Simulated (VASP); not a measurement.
# Li2Ca (Fd-3m) in VASP: further runs

Li2Ca is run at these levels: LDA, r2SCAN; tasks: single point.

Program: VASP 6.6.1. These are calculated values, not measurements. Logs are shortened: lines on timing, memory, paths and dates and some standing lists are left out, and cuts for length are marked.

## Step 1: The cell of the first run

Symmetry: Fd-3m, No. 227, cubic system. Conventional cell: a = 8.729 Å, b = 8.729 Å, c = 8.729 Å, α = 90.00°, β = 90.00°, γ = 90.00°. Within 4.1 Å of Li (site symmetry -3m) lie 6 Li at 3.09 Å and 6 Ca at 3.62 Å. Within 4.8 Å of Ca (site symmetry -43m) lie 12 Li at 3.62 Å and 4 Ca at 3.78 Å.

## Step 2: Single point, LDA

Contents of INCAR:

```
  ALGO = Normal
  EDIFF = 1E-6
  ENCUT = 520
  ISIF = 2
  ISMEAR = 0
  LASPH = True
  LCHARG = True
  LELF = True
  LREAL = False
  LVHAR = True
  LWAVE = False
  NBANDS = 25
  NELM = 100
  PREC = Accurate
  SIGMA = 0.1
```

Contents of KPOINTS:

```
k-points
0
Gamma
  8 8 8
```

Contents of POSCAR:

```
Li2Ca
1.0
    0.0000000000      4.3645114596      4.3645114596
    4.3645114596      0.0000000000      4.3645114596
    4.3645114596      4.3645114596      0.0000000000
Li Ca
4 2
Direct
    0.1250000000      0.1250000000      0.1250000000
    0.6250000000      0.1250000000      0.1250000000
    0.1250000000      0.1250000000      0.6250000000
    0.1250000000      0.6250000000      0.1250000000
    0.5000000000      0.5000000000      0.5000000000
    0.7500000000      0.7500000000      0.7500000000
```

Potentials or basis: VASP PAW LDA potentials, release 64 (Li_sv, Ca_sv).

Launch:

```sh
$ cat potpaw_LDA.64/Li_sv/POTCAR potpaw_LDA.64/Ca_sv/POTCAR > POTCAR
$ mpirun -np 1 vasp_std > vasp.out
```

OUTCAR:

```text
EDIFF = 1E-6
   ENCUT = 520
   ISIF = 2
   ISMEAR = 0
   LASPH = True
   LREAL = False
   NELM = 100
   PREC = Accurate

 ion  position               nearest neighbor table
   1  0.125  0.125  0.125-
   2  0.625  0.125  0.125-
   3  0.125  0.125  0.625-
   4  0.125  0.625  0.125-
   5  0.500  0.500  0.500-
   6  0.750  0.750  0.750-

  LATTYP: Found a face centered cubic cell.
 ALAT       =     8.7290229192

  Lattice vectors:

 A1 = (   0.0000000000,   4.3645114596,   4.3645114596)
 A2 = (   4.3645114596,   0.0000000000,   4.3645114596)
 A3 = (   4.3645114596,   4.3645114596,   0.0000000000)

Analysis of symmetry for initial positions (statically):
=====================================================================
 Subroutine PRICEL returns:
 Original cell was already a primitive cell.

 Routine SETGRP: Setting up the symmetry group for a
 face centered cubic supercell.

 Subroutine GETGRP returns: Found 48 space group operations
 (whereof 24 operations were pure point group operations)
 out of a pool of 48 trial point group operations.

The static configuration has the point symmetry T_d .
 The point group associated with its full space group is O_h .

Analysis of symmetry for dynamics (positions and initial velocities):
=====================================================================
 Subroutine PRICEL returns:
 Original cell was already a primitive cell.

 Routine SETGRP: Setting up the symmetry group for a
 face centered cubic supercell.

 Subroutine GETGRP returns: Found 48 space group operations
 (whereof 24 operations were pure point group operations)
 out of a pool of 48 trial point group operations.

The dynamic configuration has the point symmetry T_d .
 The point group associated with its full space group is O_h .

 Subroutine INISYM returns: Found 48 space group operations
 (whereof 24 operations are pure point group operations),
 and found     1 'primitive' translations

----------------------------------------------------------------------------------------

                                     Primitive cell

  volume of cell :     166.2788

  direct lattice vectors                    reciprocal lattice vectors
     0.000000000  4.364511460  4.364511460    -0.114560359  0.114560359  0.114560359
     4.364511460  0.000000000  4.364511460     0.114560359 -0.114560359  0.114560359
     4.364511460  4.364511460  0.000000000     0.114560359  0.114560359 -0.114560359

  length of vectors
     6.172351299  6.172351299  6.172351299     0.198424362  0.198424362  0.198424362

  position of ions in fractional coordinates (direct lattice)
     0.125000000  0.125000000  0.125000000
     0.625000000  0.125000000  0.125000000
     0.125000000  0.125000000  0.625000000
     0.125000000  0.625000000  0.125000000
     0.500000000  0.500000000  0.500000000
     0.750000000  0.750000000  0.750000000

  ion indices of the primitive-cell ions
   primitive index   ion index
                 1           1
                 2           2
                 3           3
                 4           4
                 5           5
                 6           6

----------------------------------------------------------------------------------------

 KPOINTS: k-points

Automatic generation of k-mesh.
 Grid dimensions read from file:
 generate k-points for:    8    8    8

 Generating k-lattice:

  Cartesian coordinates                     Fractional coordinates (reciprocal lattice)
    -0.014320045  0.014320045  0.014320045     0.125000000  0.000000000  0.000000000
     0.014320045 -0.014320045  0.014320045     0.000000000  0.125000000  0.000000000
     0.014320045  0.014320045 -0.014320045     0.000000000  0.000000000  0.125000000

  Length of vectors
     0.024803045  0.024803045  0.024803045

  Shift w.r.t. Gamma in fractional coordinates (k-lattice)
     0.000000000  0.000000000  0.000000000

 Subroutine IBZKPT returns following result:
 ===========================================

 Found     29 irreducible k-points:

 Following reciprocal coordinates:
            Coordinates               Weight
  0.000000  0.000000  0.000000      1.000000
  0.125000  0.000000  0.000000      8.000000
  0.250000  0.000000  0.000000      8.000000
  0.375000  0.000000  0.000000      8.000000
  0.500000  0.000000  0.000000      4.000000
  0.125000  0.125000  0.000000      6.000000
[... 16 lines left out ...]
  0.500000  0.250000  0.125000     48.000000
 -0.375000  0.250000  0.125000     24.000000
 [... further k-points ...]
   k-points           NKPTS =     29   k-points in BZ     NKDIM =     29   number of bands    NBANDS=     25
   number of dos      NEDOS =    301   number of ions     NIONS =      6
   total plane-waves  NPLWV = 110592
   dimension x,y,z NGX =    48 NGY =   48 NGZ =   48
   dimension x,y,z NGXF=    96 NGYF=   96 NGZF=   96
   ions per type =               4   2
   NGX,Y,Z   is equivalent  to a cutoff of  12.93, 12.93, 12.93 a.u.
   NGXF,Y,Z  is equivalent  to a cutoff of  25.86, 25.86, 25.86 a.u.
 SYSTEM =  unknown system
   PREC   = accura    normal or accurate (medium, high low for compatibility)
   ISTART =      0    job   : 0-new  1-cont  2-samecut
   ICHARG =      2    charge: 1-file 2-atom 10-const
   ISPIN  =      1    spin polarized calculation?
   LNONCOLLINEAR =      F non collinear calculations
   LSORBIT =      F    spin-orbit coupling
   LASPH  =      T    aspherical Exc in radial PAW
   ENCUT  =  520.0 eV  38.22 Ry    6.18 a.u.  11.48 11.48 11.48*2*pi/ulx,y,z
   NELM   =    100;   NELMIN=  2; NELMDL= -5     # of ELM steps
   EDIFF  = 0.1E-05   stopping-criterion for ELM
   LREAL  =      F    real-space projection
   EDIFFG = 0.1E-04   stopping-criterion for IOM
   NSW    =      0    number of steps for IOM
   IBRION =     -1    ionic relax: 0-MD 1-quasi-New 2-CG
   NFREE  =      0    steps in history (QN), initial steepest desc. (CG)
   ISIF   =      2    stress and relaxation
   ISYM   =      2    0-nonsym 1-usesym 2-fastsym
   POTIM  = 0.5000    time-step for ionic-motion
   TEBEG  =    0.0;   TEEND  =   0.0 temperature during run
   PSTRESS=    0.0 pullay stress
   NELECT =      32.0000    total number of electrons
   NUPDOWN=      -1.0000    fix difference up-down
   EMIN   =  10.00;   EMAX   =-10.00  energy-range for DOS
   EFERMI =   0.00;   METHOD = LEGACY
   ISMEAR =     0;   SIGMA  =   0.10  broadening in eV -4-tet -1-fermi 0-gaus
   EFERMI_NEDOS =   21; number of points for ismear=-14 and -15
   IALGO  =     38    algorithm
   IMIX   =      4    mixing-type and parameters
     AMIX     =   0.40;   BMIX     =  1.00
     AMIX_MAG =   1.60;   BMIX_MAG =  1.00
  volume/ion in A,a.u.               =      27.71       187.02
  Fermi-wavevector in a.u.,A,eV,Ry     =   0.945176  1.786123 12.154860  0.893357
  Thomas-Fermi vector in A             =   2.073052
   LORBIT       =      0    0 simple, 1 ext, 2 COOP (PROOUT), +10 PAW based schemes
   GGA     = CA    functional components
   LHFCALC =     F    Hartree Fock is set to
   AEXX    =    0.0000 exact exchange contribution
   IVDW    =     0    specifies the selected vdW correction
   LEPSILON=     F    determine dielectric tensor
   LRPA    =     F    only Hartree local field effects (RPA)
 non-spin polarized calculation
 Gauss-broadening in eV      SIGMA  =   0.10
  energy-cutoff  :      520.00
  volume of cell :      166.28
 maximum number of plane-waves:      4520
 NGX is ok and might be reduce to    48
   NGX = 23   NGY = 23   NGZ = 23

 number of electron      31.9999999 magnetization

 Free energy of the ion-electron system (eV)
  ---------------------------------------------------
  ext. energy  EPLUGINS =         0.00000000
  ---------------------------------------------------
  free energy    TOTEN  =       -12.62539013 eV

  energy without entropy =      -12.60212191  energy(sigma->0) =      -12.61375602

 E-fermi :   1.2398     XC(G=0):  -7.5514

 val. band max:        1.2330615600   @ k =   0.5000   0.1250   0.0000
 cond. band min:       1.2473435773   @ k =   0.3750   0.1250   0.0000
 fundamental gap:      0.0142820173
 Fermi energy:         1.2397651966

 k-point     1 :       0.0000    0.0000    0.0000
  band No.  band energies     occupation
      1     -44.3758      2.00000
      2     -44.3638      2.00000
      3     -44.3638      2.00000
      4     -44.3638      2.00000
      5     -40.4093      2.00000
      6     -40.3943      2.00000
[... 17 lines left out ...]
     24       4.5669      0.00000
     25       4.5670      0.00000

 k-point     2 :       0.1250    0.0000    0.0000
  band No.  band energies     occupation
      1     -44.3754      2.00000
      2     -44.3641      2.00000
      3     -44.3638      2.00000
      4     -44.3638      2.00000
      5     -40.4089      2.00000
      6     -40.3947      2.00000
[... 17 lines left out ...]
     24       4.5509      0.00000
     25       4.5969      0.00000

 k-point     3 :       0.2500    0.0000    0.0000
  band No.  band energies     occupation
      1     -44.3745      2.00000
      2     -44.3650      2.00000
      3     -44.3638      2.00000
      4     -44.3638      2.00000
      5     -40.4078      2.00000
      6     -40.3959      2.00000
[... 17 lines left out ...]
     24       4.3722      0.00000
     25       4.3746      0.00000

 k-point     4 :       0.3750    0.0000    0.0000
  band No.  band energies     occupation
      1     -44.3734      2.00000
      2     -44.3662      2.00000
      3     -44.3637      2.00000
      4     -44.3637      2.00000
      5     -40.4063      2.00000
      6     -40.3973      2.00000
[... 17 lines left out ...]
     24       4.0970      0.00000
     25       4.4983      0.00000

 k-point     5 :       0.5000    0.0000    0.0000
  band No.  band energies     occupation
      1     -44.3728      2.00000
      2     -44.3667      2.00000
      3     -44.3637      2.00000
      4     -44.3637      2.00000
      5     -40.4056      2.00000
      6     -40.3981      2.00000
[... 17 lines left out ...]
     24       3.9672      0.00000
     25       4.6636      0.00000

 k-point     6 :       0.1250    0.1250    0.0000
  band No.  band energies     occupation
      1     -44.3753      2.00000
      2     -44.3642      2.00000
      3     -44.3638      2.00000
      4     -44.3638      2.00000
      5     -40.4088      2.00000
      6     -40.3949      2.00000
[... 17 lines left out ...]
     24       4.5133      0.00000
     25       4.8204      0.00000
[... 393 lines left out ...]
 k-point    21 :       0.5000    0.5000    0.0000
  band No.  band energies     occupation
      1     -44.3697      2.00000
      2     -44.3697      2.00000
      3     -44.3637      2.00000
      4     -44.3637      2.00000
      5     -40.4018      2.00000
      6     -40.4018      2.00000
[... 17 lines left out ...]
     24       3.9234      0.00000
     25       3.9421      0.00000

 k-point    22 :       0.3750    0.2500    0.1250
  band No.  band energies     occupation
      1     -44.3737      2.00000
      2     -44.3658      2.00000
      3     -44.3637      2.00000
      4     -44.3637      2.00000
      5     -40.4067      2.00000
      6     -40.3969      2.00000
[... 17 lines left out ...]
     24       4.3978      0.00000
     25       4.4288      0.00000

 k-point    23 :       0.5000    0.2500    0.1250
  band No.  band energies     occupation
      1     -44.3725      2.00000
      2     -44.3670      2.00000
      3     -44.3637      2.00000
      4     -44.3637      2.00000
      5     -40.4053      2.00000
      6     -40.3983      2.00000
[... 17 lines left out ...]
     24       4.0998      0.00000
     25       4.3364      0.00000

 k-point    24 :      -0.3750    0.2500    0.1250
  band No.  band energies     occupation
      1     -44.3719      2.00000
      2     -44.3676      2.00000
      3     -44.3637      2.00000
      4     -44.3637      2.00000
      5     -40.4045      2.00000
      6     -40.3992      2.00000
[... 17 lines left out ...]
     24       3.8648      0.00000
     25       4.3682      0.00000

 [... further k-points ...]
[... 5 lines left out ...]
  --------------------------------------------------------------------------------------
  -------------------------------------------------------------------------------------
  Total       -1.3158164     -1.3158164     -1.3158164      0.0000000     -0.0000000      0.0000000
  in kB      -12.6785316    -12.6785316    -12.6785316      0.0000000     -0.0000000      0.0000000
  external PRESSURE =     -12.6785316 kB  Pullay stress =       0.0000000 kB

 VOLUME and BASIS-vectors are now :
 -----------------------------------------------------------------------------
  energy-cutoff  :      520.00
  volume of cell :      166.28
      direct lattice vectors                 reciprocal lattice vectors
     0.000000000  4.364511460  4.364511460    -0.114560359  0.114560359  0.114560359
     4.364511460  0.000000000  4.364511460     0.114560359 -0.114560359  0.114560359
     4.364511460  4.364511460  0.000000000     0.114560359  0.114560359 -0.114560359

 POSITION                                       TOTAL-FORCE (eV/Angst)
 -----------------------------------------------------------------------------------
      1.09113      1.09113      1.09113        -0.000000      0.000000      0.000000
      1.09113      3.27338      3.27338        -0.000000      0.000000      0.000000
      3.27338      3.27338      1.09113        -0.000000      0.000000      0.000000
      3.27338      1.09113      3.27338        -0.000000      0.000000      0.000000
      4.36451      4.36451      4.36451        -0.000000     -0.000000     -0.000000
      6.54677      6.54677      6.54677         0.000000      0.000000      0.000000
 -----------------------------------------------------------------------------------
    total drift:                               -0.000000      0.000000      0.000000

  FREE ENERGIE OF THE ION-ELECTRON SYSTEM (eV)
  ---------------------------------------------------
  free  energy   TOTEN  =       -12.6253901277 eV

  energy  without entropy=      -12.6021219118  energy(sigma->0) =      -12.61375602
```

Run time: 3 min. Hardware: 1 thread of Intel Xeon Platinum 8375C at 2.90GHz (Ice Lake), shared host; peak memory 0.31 GiB.

What came out:

| Property | Result |
| --- | --- |
| Free energy | -12.6254 eV |
| Band gap on the k mesh | zero (bands 16 and 17 overlap by 0.57 eV) |

Caveat: the cutoff is under 1.25 times the usual one of these potentials, so pressure, stress and relaxed cells hold a basis-set (Pulay) error.

## Step 3: Single point, r2SCAN

POSCAR is that of step 2.

Contents of INCAR.step1:

```
SYSTEM = Li2Ca
PREC = Accurate
ENCUT = 520
ISMEAR = 0
SIGMA = 0.1
LREAL = .FALSE.
LASPH = .TRUE.
NELM = 100
NBANDS = 25
GGA = PE
ALGO = Normal
EDIFF = 1E-4
LWAVE = .TRUE.
LCHARG = .FALSE.
```

Contents of INCAR.step2:

```
SYSTEM = Li2Ca
PREC = Accurate
ENCUT = 520
EDIFF = 1E-6
ISMEAR = 0
SIGMA = 0.1
LREAL = .FALSE.
LASPH = .TRUE.
NELM = 100
ALGO = Normal
ISIF = 2
LWAVE = .FALSE.
LCHARG = .FALSE.
METAGGA = R2SCAN
LMIXTAU = .TRUE.
NBANDS = 25
ISTART = 1
```

Contents of KPOINTS:

```
regular mesh
0
G
  8 8 8
  0 0 0
```

Potentials or basis: VASP PAW PBE potentials, release 64 (Li_sv, Ca_sv).

Launch:

```sh
$ cat potpaw_PBE.64/Li_sv/POTCAR potpaw_PBE.64/Ca_sv/POTCAR > POTCAR
$ cp INCAR.step1 INCAR
$ mpirun -np 1 vasp_std > vasp.out
$ cp INCAR.step2 INCAR
$ mpirun -np 1 vasp_std > vasp.out
```

Run time: 16 min. Hardware: 1 thread of Intel Xeon Platinum 8375C at 2.90GHz (Ice Lake), shared host; peak memory 0.42 GiB.

The run converged. Its results:

```yaml
Free_energy: -23.7300 eV
Band_gap_on_the_k_mesh: zero (bands 16 and 17 overlap by 0.75 eV)
```

Levels at points of the mesh, in eV from the Fermi level:
```csv
k point,band 14,band 15,band 16,band 17,band 18,band 19
"(0.00, 0.00, 0.00)",0.18,0.18,0.18,0.55,0.59,0.59
"(0.50, 0.00, 0.00)",-2.50,0.15,0.15,0.39,0.47,0.47
"(0.50, 0.50, 0.00)",-2.24,-0.79,-0.79,-0.40,-0.40,1.93
```

Caveat: the cutoff is under 1.25 times the usual one of these potentials, so pressure, stress and relaxed cells hold a basis-set (Pulay) error; the PAW data sets were made with another functional, which shifts forces and pressure a little.

The gap in the log of VASP goes by the Fermi energy; the results here count the filled bands.